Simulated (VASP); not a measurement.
# Sr3Mg (Pm-3m) in VASP: notebook

Sr3Mg is run at these levels: PBEsol; tasks: single point.

All numbers are computed with VASP 6.6.1; they aren't measurements. Logs are shortened: lines on timing, memory, paths and dates and some standing lists are left out, and cuts for length are marked.

## Step 1: The cell of the first run

The structure is cubic, space group Pm-3m (No. 221). The conventional cell has a = 5.669 Å, b = 5.669 Å, c = 5.669 Å, α = 90.00°, β = 90.00°, γ = 90.00°. Sr (site symmetry 4/mmm) has 8 Sr at 4.01 Å and 4 Mg at 4.01 Å within 5.3 Å. Mg (site symmetry m-3m) has 12 Sr at 4.01 Å within 5.3 Å.

## Step 2: Single point, PBEsol

File INCAR:

```
SYSTEM = Sr3Mg
  PREC = Accurate
  ENCUT = 520
  EDIFF = 1E-6
  ISMEAR = 1
  SIGMA = 0.1
  LREAL = .False.
  LASPH = .True.
  NELM = 100
  ALGO = Normal
  ISIF = 2
  LWAVE = .False.
  LCHARG = .False.
  GGA = PS
  NBANDS = 24
```

File KPOINTS:

```
regular mesh
0
Gamma
  4 4 4
  0 0 0
```

File POSCAR:

```
Sr3Mg
1.0
    5.6689916329      0.0000000000      0.0000000000
    0.0000000000      5.6689916329      0.0000000000
    0.0000000000      0.0000000000      5.6689916329
Sr Mg
3 1
Direct
    0.5000000000      0.5000000000      0.0000000000
    0.5000000000      0.0000000000      0.5000000000
    0.0000000000      0.5000000000      0.5000000000
    0.0000000000      0.0000000000      0.0000000000
```

Potentials or basis: VASP PAW PBE potentials, release 64 (Sr_sv, Mg).

The run is started by

```bash
cat potpaw_PBE.64/Sr_sv/POTCAR potpaw_PBE.64/Mg/POTCAR > POTCAR
mpirun -np 1 vasp_std > vasp.out
```

OUTCAR:

```text
SYSTEM = Sr3Mg
   PREC = Accurate
   ENCUT = 520
   EDIFF = 1E-6
   ISMEAR = 1
   LREAL = .False.
   LASPH = .True.
   NELM = 100
   ISIF = 2
   GGA = PS

 ion  position               nearest neighbor table
   1  0.500  0.500  0.000-   2 4.01   3 4.01   4 4.01   2 4.01   3 4.01   2 4.01   4 4.01   2 4.01
                             3 4.01   4 4.01   3 4.01   4 4.01
   2  0.500  0.000  0.500-   1 4.01   3 4.01   4 4.01   1 4.01   4 4.01   1 4.01   3 4.01   1 4.01
                             3 4.01   4 4.01   4 4.01   3 4.01
   3  0.000  0.500  0.500-   1 4.01   2 4.01   4 4.01   1 4.01   4 4.01   2 4.01   4 4.01   4 4.01
                             1 4.01   2 4.01   1 4.01   2 4.01
   4  0.000  0.000  0.000-   1 4.01   2 4.01   3 4.01   2 4.01   3 4.01   1 4.01   3 4.01   3 4.01
                             1 4.01   2 4.01   2 4.01   1 4.01

  LATTYP: Found a simple cubic cell.
 ALAT       =     5.6689916329

  Lattice vectors:

 A1 = (   5.6689916329,   0.0000000000,   0.0000000000)
 A2 = (   0.0000000000,   5.6689916329,   0.0000000000)
 A3 = (   0.0000000000,   0.0000000000,   5.6689916329)

Analysis of symmetry for initial positions (statically):
=====================================================================
 Subroutine PRICEL returns:
 Original cell was already a primitive cell.

 Routine SETGRP: Setting up the symmetry group for a
 simple cubic supercell.

 Subroutine GETGRP returns: Found 48 space group operations
 (whereof 48 operations were pure point group operations)
 out of a pool of 48 trial point group operations.

The static configuration has the point symmetry O_h .

Analysis of symmetry for dynamics (positions and initial velocities):
=====================================================================
 Subroutine PRICEL returns:
 Original cell was already a primitive cell.

 Routine SETGRP: Setting up the symmetry group for a
 simple cubic supercell.

 Subroutine GETGRP returns: Found 48 space group operations
 (whereof 48 operations were pure point group operations)
 out of a pool of 48 trial point group operations.

The dynamic configuration has the point symmetry O_h .

 Subroutine INISYM returns: Found 48 space group operations
 (whereof 48 operations are pure point group operations),
 and found     1 'primitive' translations

----------------------------------------------------------------------------------------

                                     Primitive cell

  volume of cell :     182.1870

  direct lattice vectors                    reciprocal lattice vectors
     5.668991633  0.000000000  0.000000000     0.176398214  0.000000000  0.000000000
     0.000000000  5.668991633  0.000000000     0.000000000  0.176398214  0.000000000
     0.000000000  0.000000000  5.668991633     0.000000000  0.000000000  0.176398214

  length of vectors
     5.668991633  5.668991633  5.668991633     0.176398214  0.176398214  0.176398214

  position of ions in fractional coordinates (direct lattice)
     0.500000000  0.500000000  0.000000000
     0.500000000  0.000000000  0.500000000
     0.000000000  0.500000000  0.500000000
     0.000000000  0.000000000  0.000000000

  ion indices of the primitive-cell ions
   primitive index   ion index
                 1           1
                 2           2
                 3           3
                 4           4

----------------------------------------------------------------------------------------

 KPOINTS: regular mesh

Automatic generation of k-mesh.
 Grid dimensions read from file:
 generate k-points for:    4    4    4

 Generating k-lattice:

  Cartesian coordinates                     Fractional coordinates (reciprocal lattice)
     0.044099554  0.000000000  0.000000000     0.250000000  0.000000000  0.000000000
     0.000000000  0.044099554  0.000000000     0.000000000  0.250000000  0.000000000
     0.000000000  0.000000000  0.044099554     0.000000000  0.000000000  0.250000000

  Length of vectors
     0.044099554  0.044099554  0.044099554

  Shift w.r.t. Gamma in fractional coordinates (k-lattice)
     0.000000000  0.000000000  0.000000000

 Subroutine IBZKPT returns following result:
 ===========================================

 Found     10 irreducible k-points:

 Following reciprocal coordinates:
            Coordinates               Weight
  0.000000  0.000000  0.000000      1.000000
  0.250000  0.000000  0.000000      6.000000
  0.500000  0.000000  0.000000      3.000000
  0.250000  0.250000  0.000000     12.000000
  0.500000  0.250000  0.000000     12.000000
  0.500000  0.500000  0.000000      3.000000
  0.250000  0.250000  0.250000      8.000000
  0.500000  0.250000  0.250000     12.000000
  0.500000  0.500000  0.250000      6.000000
  0.500000  0.500000  0.500000      1.000000
   k-points           NKPTS =     10   k-points in BZ     NKDIM =     10   number of bands    NBANDS=     24
   number of dos      NEDOS =    301   number of ions     NIONS =      4
   total plane-waves  NPLWV =  74088
   dimension x,y,z NGX =    42 NGY =   42 NGZ =   42
   dimension x,y,z NGXF=    84 NGYF=   84 NGZF=   84
   ions per type =               3   1
   NGX,Y,Z   is equivalent  to a cutoff of  12.32, 12.32, 12.32 a.u.
   NGXF,Y,Z  is equivalent  to a cutoff of  24.63, 24.63, 24.63 a.u.
 SYSTEM =  Sr3Mg
   PREC   = accura    normal or accurate (medium, high low for compatibility)
   ISTART =      0    job   : 0-new  1-cont  2-samecut
   ICHARG =      2    charge: 1-file 2-atom 10-const
   ISPIN  =      1    spin polarized calculation?
   LNONCOLLINEAR =      F non collinear calculations
   LSORBIT =      F    spin-orbit coupling
   LASPH  =      T    aspherical Exc in radial PAW
   ENCUT  =  520.0 eV  38.22 Ry    6.18 a.u.  10.54 10.54 10.54*2*pi/ulx,y,z
   NELM   =    100;   NELMIN=  2; NELMDL= -5     # of ELM steps
   EDIFF  = 0.1E-05   stopping-criterion for ELM
   LREAL  =      F    real-space projection
   EDIFFG = 0.1E-04   stopping-criterion for IOM
   NSW    =      0    number of steps for IOM
   IBRION =     -1    ionic relax: 0-MD 1-quasi-New 2-CG
   NFREE  =      0    steps in history (QN), initial steepest desc. (CG)
   ISIF   =      2    stress and relaxation
   ISYM   =      2    0-nonsym 1-usesym 2-fastsym
   POTIM  = 0.5000    time-step for ionic-motion
   TEBEG  =    0.0;   TEEND  =   0.0 temperature during run
   PSTRESS=    0.0 pullay stress
   NELECT =      32.0000    total number of electrons
   NUPDOWN=      -1.0000    fix difference up-down
   EMIN   =  10.00;   EMAX   =-10.00  energy-range for DOS
   EFERMI =   0.00;   METHOD = LEGACY
   ISMEAR =     1;   SIGMA  =   0.10  broadening in eV -4-tet -1-fermi 0-gaus
   EFERMI_NEDOS =   21; number of points for ismear=-14 and -15
   IALGO  =     38    algorithm
   IMIX   =      4    mixing-type and parameters
     AMIX     =   0.40;   BMIX     =  1.00
     AMIX_MAG =   1.60;   BMIX_MAG =  1.00
  volume/ion in A,a.u.               =      45.55       307.36
  Fermi-wavevector in a.u.,A,eV,Ry     =   0.916823  1.732545 11.436582  0.840565
  Thomas-Fermi vector in A             =   2.041723
   LORBIT       =      0    0 simple, 1 ext, 2 COOP (PROOUT), +10 PAW based schemes
   GGA     = PS    functional components
   LHFCALC =     F    Hartree Fock is set to
   AEXX    =    0.0000 exact exchange contribution
   IVDW    =     0    specifies the selected vdW correction
   LEPSILON=     F    determine dielectric tensor
   LRPA    =     F    only Hartree local field effects (RPA)
 non-spin polarized calculation
 Methfessel and Paxton  Order N= 1 SIGMA  =   0.10
  energy-cutoff  :      520.00
  volume of cell :      182.19
 maximum number of plane-waves:      4945
   NGX = 21   NGY = 21   NGZ = 21

 number of electron      31.9999998 magnetization

 Free energy of the ion-electron system (eV)
  ---------------------------------------------------
  ext. energy  EPLUGINS =         0.00000000
  ---------------------------------------------------
  free energy    TOTEN  =        -7.08555533 eV

  energy without entropy =       -7.07548472  energy(sigma->0) =       -7.08219846

 E-fermi :   1.6190     XC(G=0):  -7.6948

 val. band max:        1.6088039098   @ k =   0.5000   0.2500   0.2500
 cond. band min:       1.6519021445   @ k =   0.5000   0.5000   0.2500
 fundamental gap:      0.0430982347
 Fermi energy:         1.6189732401

 k-point     1 :       0.0000    0.0000    0.0000
  band No.  band energies     occupation
      1     -34.7503      2.00000
      2     -34.7174      2.00000
      3     -34.7174      2.00000
      4     -16.8754      2.00000
      5     -16.8754      2.00000
      6     -16.8754      2.00000
[... 16 lines left out ...]
     23       4.9740      0.00000
     24       4.9740      0.00000

 k-point     2 :       0.2500    0.0000    0.0000
  band No.  band energies     occupation
      1     -34.7461      2.00000
      2     -34.7216      2.00000
      3     -34.7174      2.00000
      4     -16.8558      2.00000
      5     -16.8558      2.00000
      6     -16.8431      2.00000
[... 16 lines left out ...]
     23       4.5176      0.00000
     24       4.5203      0.00000

 k-point     3 :       0.5000    0.0000    0.0000
  band No.  band energies     occupation
      1     -34.7393      2.00000
      2     -34.7284      2.00000
      3     -34.7174      2.00000
      4     -16.8294      2.00000
      5     -16.8294      2.00000
      6     -16.7677      2.00000
[... 16 lines left out ...]
     23       3.9761      0.00000
     24       4.0358      0.00000
[... 136 lines left out ...]
 k-point     9 :       0.5000    0.5000    0.2500
  band No.  band energies     occupation
      1     -34.7283      2.00000
      2     -34.7283      2.00000
      3     -34.7283      2.00000
      4     -16.9236      2.00000
      5     -16.8504      2.00000
      6     -16.8184      2.00000
[... 16 lines left out ...]
     23       4.2955      0.00000
     24       4.3008      0.00000

 k-point    10 :       0.5000    0.5000    0.5000
  band No.  band energies     occupation
      1     -34.7282      2.00000
      2     -34.7282      2.00000
      3     -34.7282      2.00000
      4     -16.9638      2.00000
      5     -16.8500      2.00000
      6     -16.8500      2.00000
[... 16 lines left out ...]
     23       4.0261      0.00000
     24       4.6305      0.00000

------------------------ aborting loop because EDIFF is reached ----------------------------------------

  FORCE on cell =-STRESS in cart. coord.  units (eV):
  Direction    XX          YY          ZZ          XY          YZ          ZX
  --------------------------------------------------------------------------------------
  -------------------------------------------------------------------------------------
  Total       -0.9366985     -0.9366985     -0.9366985      0.0000000      0.0000000      0.0000000
  in kB       -8.2374535     -8.2374535     -8.2374535      0.0000000      0.0000000      0.0000000
  external PRESSURE =      -8.2374535 kB  Pullay stress =       0.0000000 kB

 VOLUME and BASIS-vectors are now :
 -----------------------------------------------------------------------------
  energy-cutoff  :      520.00
  volume of cell :      182.19
      direct lattice vectors                 reciprocal lattice vectors
     5.668991633  0.000000000  0.000000000     0.176398214  0.000000000  0.000000000
     0.000000000  5.668991633  0.000000000     0.000000000  0.176398214  0.000000000
     0.000000000  0.000000000  5.668991633     0.000000000  0.000000000  0.176398214

 POSITION                                       TOTAL-FORCE (eV/Angst)
 -----------------------------------------------------------------------------------
      2.83450      2.83450      0.00000         0.000000      0.000000      0.000000
      2.83450      0.00000      2.83450         0.000000      0.000000      0.000000
      0.00000      2.83450      2.83450         0.000000      0.000000      0.000000
      0.00000      0.00000      0.00000         0.000000      0.000000      0.000000
 -----------------------------------------------------------------------------------
    total drift:                                0.000000     -0.000000     -0.000000

  FREE ENERGIE OF THE ION-ELECTRON SYSTEM (eV)
  ---------------------------------------------------
  free  energy   TOTEN  =        -7.0855553263 eV

  energy  without entropy=       -7.0754847234  energy(sigma->0) =       -7.08219846
```

It took 69 s on 1 thread of Intel Xeon 8259CL, shared host; peak memory 0.26 GiB.

What came out:

```
Free energy            : -7.0856 eV
Pressure               : -0.8 GPa
Band gap on the k mesh : zero (bands 16 and 17 overlap by 0.48 eV)
```

Levels at points of the mesh, in eV from the Fermi level:
| k point | band 12 | band 13 | band 14 | band 15 | band 16 | band 17 | band 18 | band 19 | band 20 | band 21 |
| --- | --- | --- | --- | --- | --- | --- | --- | --- | --- | --- |
| (0.00, 0.00, 0.00) | -18.25 | -4.16 | -1.26 | -0.05 | -0.05 | 0.72 | 0.72 | 0.72 | 0.93 | 0.93 |
| (0.50, 0.00, 0.00) | -18.27 | -3.04 | -2.56 | -0.20 | 0.29 | 0.29 | 0.94 | 1.14 | 1.40 | 1.40 |
| (0.50, 0.50, 0.00) | -18.26 | -2.37 | -1.51 | -1.51 | -0.99 | 0.28 | 1.01 | 1.28 | 1.28 | 1.72 |
| (0.50, 0.50, 0.50) | -18.26 | -2.37 | -0.76 | -0.76 | -0.76 | -0.16 | -0.16 | -0.16 | 0.45 | 2.41 |

Caveat: the PAW data sets were made with another functional, which shifts forces and pressure a little.

## Step 3: Single point, PBEsol

This run uses another cell than the first one, of 46.90 Å³/atom.

File INCAR:

```
SYSTEM = Sr3Mg
  PREC = Accurate
  ENCUT = 520
  EDIFF = 1E-6
  ISMEAR = 1
  SIGMA = 0.1
  LREAL = .False.
  LASPH = .True.
  NELM = 60
  ALGO = Normal
  ISIF = 2
  LWAVE = .False.
  LCHARG = .True.
  GGA = PS
  LELF = .True.
  LVHAR = .True.
  NBANDS = 24
```

File KPOINTS:

```
Automatic mesh
0
Gamma
  4 4 4
  0 0 0
```

File POSCAR:

```
Sr3Mg
1.0
    5.7245735267      0.0000000000      0.0000000000
    0.0000000000      5.7245735267      0.0000000000
    0.0000000000      0.0000000000      5.7245735267
Sr Mg
3 1
Direct
    0.5000000000      0.5000000000      0.0000000000
    0.5000000000      0.0000000000      0.5000000000
    0.0000000000      0.5000000000      0.5000000000
    0.0000000000      0.0000000000      0.0000000000
```

Potentials or basis: VASP PAW PBE potentials, release 64 (Sr_sv, Mg).

The run is started by

```bash
cat potpaw_PBE.64/Sr_sv/POTCAR potpaw_PBE.64/Mg/POTCAR > POTCAR
mpirun -np 1 vasp_std > vasp.out
```

It took 83 s on 1 thread of Intel Xeon 8259CL, shared host; peak memory 0.33 GiB.

Results (log left out):

* Free energy: -7.0521 eV
* Pressure: -1.2 GPa
* Band gap on the k mesh: zero (bands 16 and 17 overlap by 0.51 eV)

Levels at points of the mesh, in eV from the Fermi level:
| k point | band 13 | band 14 | band 15 | band 16 | band 17 | band 18 | band 19 | band 20 |
| --- | --- | --- | --- | --- | --- | --- | --- | --- |
| (0.00, 0.00, 0.00) | -4.11 | -1.23 | -0.04 | -0.04 | 0.73 | 0.73 | 0.73 | 0.88 |
| (0.50, 0.00, 0.00) | -3.01 | -2.54 | -0.17 | 0.29 | 0.29 | 0.93 | 1.14 | 1.36 |
| (0.50, 0.50, 0.00) | -2.35 | -1.51 | -1.51 | -1.02 | 0.30 | 0.99 | 1.27 | 1.27 |
| (0.50, 0.50, 0.50) | -2.34 | -0.76 | -0.76 | -0.76 | -0.17 | -0.17 | -0.17 | 0.39 |

Caveat: the PAW data sets were made with another functional, which shifts forces and pressure a little.

## Step 4: Single point, PBEsol

This run uses another cell than the first one, of 48.25 Å³/atom.

File INCAR:

```
SYSTEM = Sr3Mg
ALGO = Normal
EDIFF = 1E-6
ENCUT = 520
GGA = PS
ISIF = 2
ISMEAR = 1
LASPH = .TRUE.
LCHARG = .FALSE.
LREAL = .FALSE.
LWAVE = .FALSE.
NBANDS = 24
NELM = 80
PREC = Accurate
SIGMA = 0.1
```

File KPOINTS:

```
k-points
0
G
  4 4 4
  0 0 0
```

File POSCAR:

```
Sr3Mg
1.0
    5.7790965560      0.0000000000      0.0000000000
    0.0000000000      5.7790965560      0.0000000000
    0.0000000000      0.0000000000      5.7790965560
Sr Mg
3 1
Direct
    0.5000000000      0.5000000000      0.0000000000
    0.5000000000      0.0000000000      0.5000000000
    0.0000000000      0.5000000000      0.5000000000
    0.0000000000      0.0000000000      0.0000000000
```

The run is started by

```bash
cat potpaw_PBE.64/Sr_sv/POTCAR potpaw_PBE.64/Mg/POTCAR > POTCAR
mpirun -np 1 vasp_std > vasp.out
```

Wall time 69 s (1 thread of Intel Xeon 8259CL, shared host); peak memory 0.32 GiB.

It converged, with:

| Property | Result |
| --- | --- |
| Free energy | -7.0084 eV |
| Pressure | -1.4 GPa |
| Band gap on the k mesh | zero (bands 16 and 17 overlap by 0.53 eV) |

Levels at points of the mesh, in eV from the Fermi level:
```csv
k point,band 12,band 13,band 14,band 15,band 16,band 17,band 18,band 19,band 20,band 21
"(0.00, 0.00, 0.00)",-18.37,-4.06,-1.19,-0.02,-0.02,0.75,0.75,0.75,0.84,0.84
"(0.50, 0.00, 0.00)",-18.39,-2.99,-2.52,-0.14,0.29,0.29,0.93,1.15,1.32,1.32
"(0.50, 0.50, 0.00)",-18.38,-2.34,-1.50,-1.50,-1.04,0.32,0.98,1.26,1.26,1.66
"(0.50, 0.50, 0.50)",-18.38,-2.31,-0.76,-0.76,-0.76,-0.19,-0.19,-0.19,0.33,2.35
```

Caveat: the PAW data sets were made with another functional, which shifts forces and pressure a little.

## Step 5: Overview

| cell | gap on the mesh (eV) | pressure (GPa) |
| --- | --- | --- |
| a = 5.669 Å, 4 atoms | none | -0.8 |
| a = 5.725 Å, 4 atoms | none | -1.2 |
| a = 5.779 Å, 4 atoms | none | -1.4 |

Alike in all rows: task single point; level PBEsol; potentials or basis VASP PAW PBE potentials, release 64 (Sr_sv, Mg); no spin polarisation; k mesh 4 × 4 × 4; cutoff (eV) 520; smearing methfessel-paxton 0.1 eV.

Caveats: the PAW data sets were made with another functional, which shifts forces and pressure a little.

Absolute energies hang on the potentials; compare differences alone.
